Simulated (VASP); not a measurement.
# SrMg (Pm-3m) in VASP: settings compared, part 2 of 2

VASP 6.6.1. Earlier steps stand in the parts before.

**5. Single point, PBEsol**

This run uses another cell than the first one, of 34.86 Å³/atom.

Contents of INCAR:

```
ALGO = Normal
EDIFF = 1E-6
ENCUT = 600
GGA = PS
GGA_COMPAT = F
ISIF = 2
ISMEAR = 1
LASPH = T
LCHARG = F
LREAL = F
LWAVE = F
NBANDS = 13
NELM = 120
PREC = Accurate
SIGMA = 0.1
```

Contents of KPOINTS:

```
k-points
0
Gamma
  5 5 5
```

Contents of POSCAR:

```
SrMg
1.0
    4.1158570544      0.0000000000      0.0000000000
    0.0000000000      4.1158570544      0.0000000000
    0.0000000000      0.0000000000      4.1158570544
Sr Mg
1 1
Direct
    0.5000000000      0.5000000000      0.5000000000
    0.0000000000      0.0000000000      0.0000000000
```

Potentials or basis: VASP PAW PBE potentials, release 64 (Sr_sv, Mg).

Command:

```
$ cat potpaw_PBE.64/Sr_sv/POTCAR potpaw_PBE.64/Mg/POTCAR > POTCAR
$ mpirun -np 1 vasp_std > vasp.out
```

OUTCAR:

```text
EDIFF = 1E-6
   ENCUT = 600
   GGA = PS
   ISIF = 2
   ISMEAR = 1
   LASPH = T
   LREAL = F
   NELM = 120
   PREC = Accurate

 ion  position               nearest neighbor table
   1  0.500  0.500  0.500-   2 3.56   2 3.56   2 3.56   2 3.56   2 3.56   2 3.56   2 3.56   2 3.56

   2  0.000  0.000  0.000-   1 3.56   1 3.56   1 3.56   1 3.56   1 3.56   1 3.56   1 3.56   1 3.56

  LATTYP: Found a simple cubic cell.
 ALAT       =     4.1158570544

  Lattice vectors:

 A1 = (   4.1158570544,   0.0000000000,   0.0000000000)
 A2 = (   0.0000000000,   4.1158570544,   0.0000000000)
 A3 = (   0.0000000000,   0.0000000000,   4.1158570544)

Analysis of symmetry for initial positions (statically):
=====================================================================
 Subroutine PRICEL returns:
 Original cell was already a primitive cell.

 Routine SETGRP: Setting up the symmetry group for a
 simple cubic supercell.

 Subroutine GETGRP returns: Found 48 space group operations
 (whereof 48 operations were pure point group operations)
 out of a pool of 48 trial point group operations.

The static configuration has the point symmetry O_h .

Analysis of symmetry for dynamics (positions and initial velocities):
=====================================================================
 Subroutine PRICEL returns:
 Original cell was already a primitive cell.

 Routine SETGRP: Setting up the symmetry group for a
 simple cubic supercell.

 Subroutine GETGRP returns: Found 48 space group operations
 (whereof 48 operations were pure point group operations)
 out of a pool of 48 trial point group operations.

The dynamic configuration has the point symmetry O_h .

 Subroutine INISYM returns: Found 48 space group operations
 (whereof 48 operations are pure point group operations),
 and found     1 'primitive' translations

[... 105 lines left out ...]
   LHFCALC =     F    Hartree Fock is set to
   AEXX    =    0.0000 exact exchange contribution
   IVDW    =     0    specifies the selected vdW correction
   LEPSILON=     F    determine dielectric tensor
   LRPA    =     F    only Hartree local field effects (RPA)
 non-spin polarized calculation
 Methfessel and Paxton  Order N= 1 SIGMA  =   0.10
  energy-cutoff  :      600.00
  volume of cell :       69.72
 maximum number of plane-waves:      2338
 NGX is ok and might be reduce to    36
   NGX = 17   NGY = 17   NGZ = 17

 number of electron      12.0000000 magnetization

 Free energy of the ion-electron system (eV)
  ---------------------------------------------------
  ext. energy  EPLUGINS =         0.00000000
  ---------------------------------------------------
  free energy    TOTEN  =        -3.71692601 eV

  energy without entropy =       -3.71500698  energy(sigma->0) =       -3.71628634

 E-fermi :   1.9173     XC(G=0):  -8.1698

 val. band max:        1.8775039781   @ k =   0.4000   0.4000   0.2000
 cond. band min:       2.0453006804   @ k =   0.4000   0.4000   0.0000
 fundamental gap:      0.1677967023
 Fermi energy:         1.9173102745

 k-point     1 :       0.0000    0.0000    0.0000
  band No.  band energies     occupation
      1     -33.8038      2.00000
      2     -15.7776      2.00000
      3     -15.7776      2.00000
      4     -15.7776      2.00000
      5      -2.9009      2.00000
      6       2.7986     -0.00000
      7       2.7986     -0.00000
      8       5.8342      0.00000
      9       5.8342      0.00000
     10       5.8342      0.00000
     11       6.6432      0.00000
     12       6.6432      0.00000
     13       6.6432      0.00000
[... 130 lines left out ...]
  band No.  band energies     occupation
      1     -33.7815      2.00000
      2     -15.8940      2.00000
      3     -15.8918      2.00000
      4     -15.8918      2.00000
      5       0.5894      2.00000
      6       1.6061      2.00010
      7       1.6061      2.00010
      8       3.6516     -0.00000
      9       4.6101      0.00000
     10       4.9577      0.00000
     11       4.9577      0.00000
     12       8.4426      0.00000
     13       8.4426      0.00000

------------------------ aborting loop because EDIFF is reached ----------------------------------------

  FORCE on cell =-STRESS in cart. coord.  units (eV):
  Direction    XX          YY          ZZ          XY          YZ          ZX
  --------------------------------------------------------------------------------------
  -------------------------------------------------------------------------------------
  Total        0.0209384      0.0209384      0.0209384      0.0000000     -0.0000000      0.0000000
  in kB        0.4811424      0.4811424      0.4811424      0.0000000     -0.0000000      0.0000000
  external PRESSURE =       0.4811424 kB  Pullay stress =       0.0000000 kB

 VOLUME and BASIS-vectors are now :
 -----------------------------------------------------------------------------
  energy-cutoff  :      600.00
  volume of cell :       69.72
      direct lattice vectors                 reciprocal lattice vectors
     4.115857054  0.000000000  0.000000000     0.242962763  0.000000000  0.000000000
     0.000000000  4.115857054  0.000000000     0.000000000  0.242962763  0.000000000
     0.000000000  0.000000000  4.115857054     0.000000000  0.000000000  0.242962763

 POSITION                                       TOTAL-FORCE (eV/Angst)
 -----------------------------------------------------------------------------------
      2.05793      2.05793      2.05793         0.000000      0.000000      0.000000
      0.00000      0.00000      0.00000         0.000000      0.000000      0.000000
 -----------------------------------------------------------------------------------
    total drift:                                0.000000      0.000000      0.000000

  FREE ENERGIE OF THE ION-ELECTRON SYSTEM (eV)
  ---------------------------------------------------
  free  energy   TOTEN  =        -3.7169260108 eV

  energy  without entropy=       -3.7150069848  energy(sigma->0) =       -3.71628634
```

stdout:

```text
POSCAR found type information on POSCAR SrMg
 POSCAR found :  2 types and       2 ions
 scaLAPACK will be used
 -----------------------------------------------------------------------------
|                                                                             |
|                                                                             |
|     You enforced a specific xc type in the INCAR file but a different       |
|     I HOPE YOU KNOW WHAT YOU ARE DOING!                                     |
|                                                                             |
 -----------------------------------------------------------------------------

 LDA part: xc-table for (Slater+PW92), standard interpolation
 POSCAR, INCAR and KPOINTS ok, starting setup
 FFT: planning ... GRIDC
 FFT: planning ... GRID_SOFT
 FFT: planning ... GRID
 WAVECAR not read
 entering main loop
```

Wall time 11 s (1 thread of Intel Xeon 8481C, shared host); peak memory 0.21 GiB.

What came out:

```yaml
Free_energy: -3.7169 eV
Pressure: 0.0 GPa
Band_gap_on_the_k_mesh: zero (bands 6 and 7 overlap by 1.19 eV)
```

Levels at points of the mesh, in eV from the Fermi level:
```csv
k point,band 2,band 3,band 4,band 5,band 6,band 7,band 8,band 9,band 10,band 11
"(0.00, 0.00, 0.00)",-17.69,-17.69,-17.69,-4.82,0.88,0.88,3.92,3.92,3.92,4.73
```

Caveat: the PAW data sets were made with another functional, which shifts forces and pressure a little.

**6. Summary**

```tsv
task	level	potentials or basis	cell	gap on the mesh (eV)	pressure (GPa)	relaxed volume (Å³/atom)
relaxation of cell and atoms	PBEsol	VASP PAW PBE potentials, release 64 (Sr_sv, Mg)	relaxed from a = 4.190 Å, 2 atoms	none	0.0	34.96
relaxation of cell and atoms	LDA	VASP PAW LDA potentials, release 64 (Sr_sv, Mg)	relaxed from a = 4.190 Å, 2 atoms	none	-0.1	33.13
single point	BLYP+D3(BJ)	VASP PAW PBE potentials, release 64 (Sr_sv, Mg)	a = 4.052 Å, 2 atoms	none	0.0	-
single point	PBEsol	VASP PAW PBE potentials, release 64 (Sr_sv, Mg)	a = 4.116 Å, 2 atoms	none	0.0	-
```

Alike in all rows: no spin polarisation; k mesh 5 × 5 × 5; cutoff (eV) 600; smearing methfessel-paxton 0.1 eV.

Caveats: the PAW data sets were made with another functional, which shifts forces and pressure a little (at least some runs).

Total energies depend on the potentials used, so only differences within one code and one set of settings carry meaning.

The gap in the log of VASP goes by the Fermi energy; the results here count the filled bands.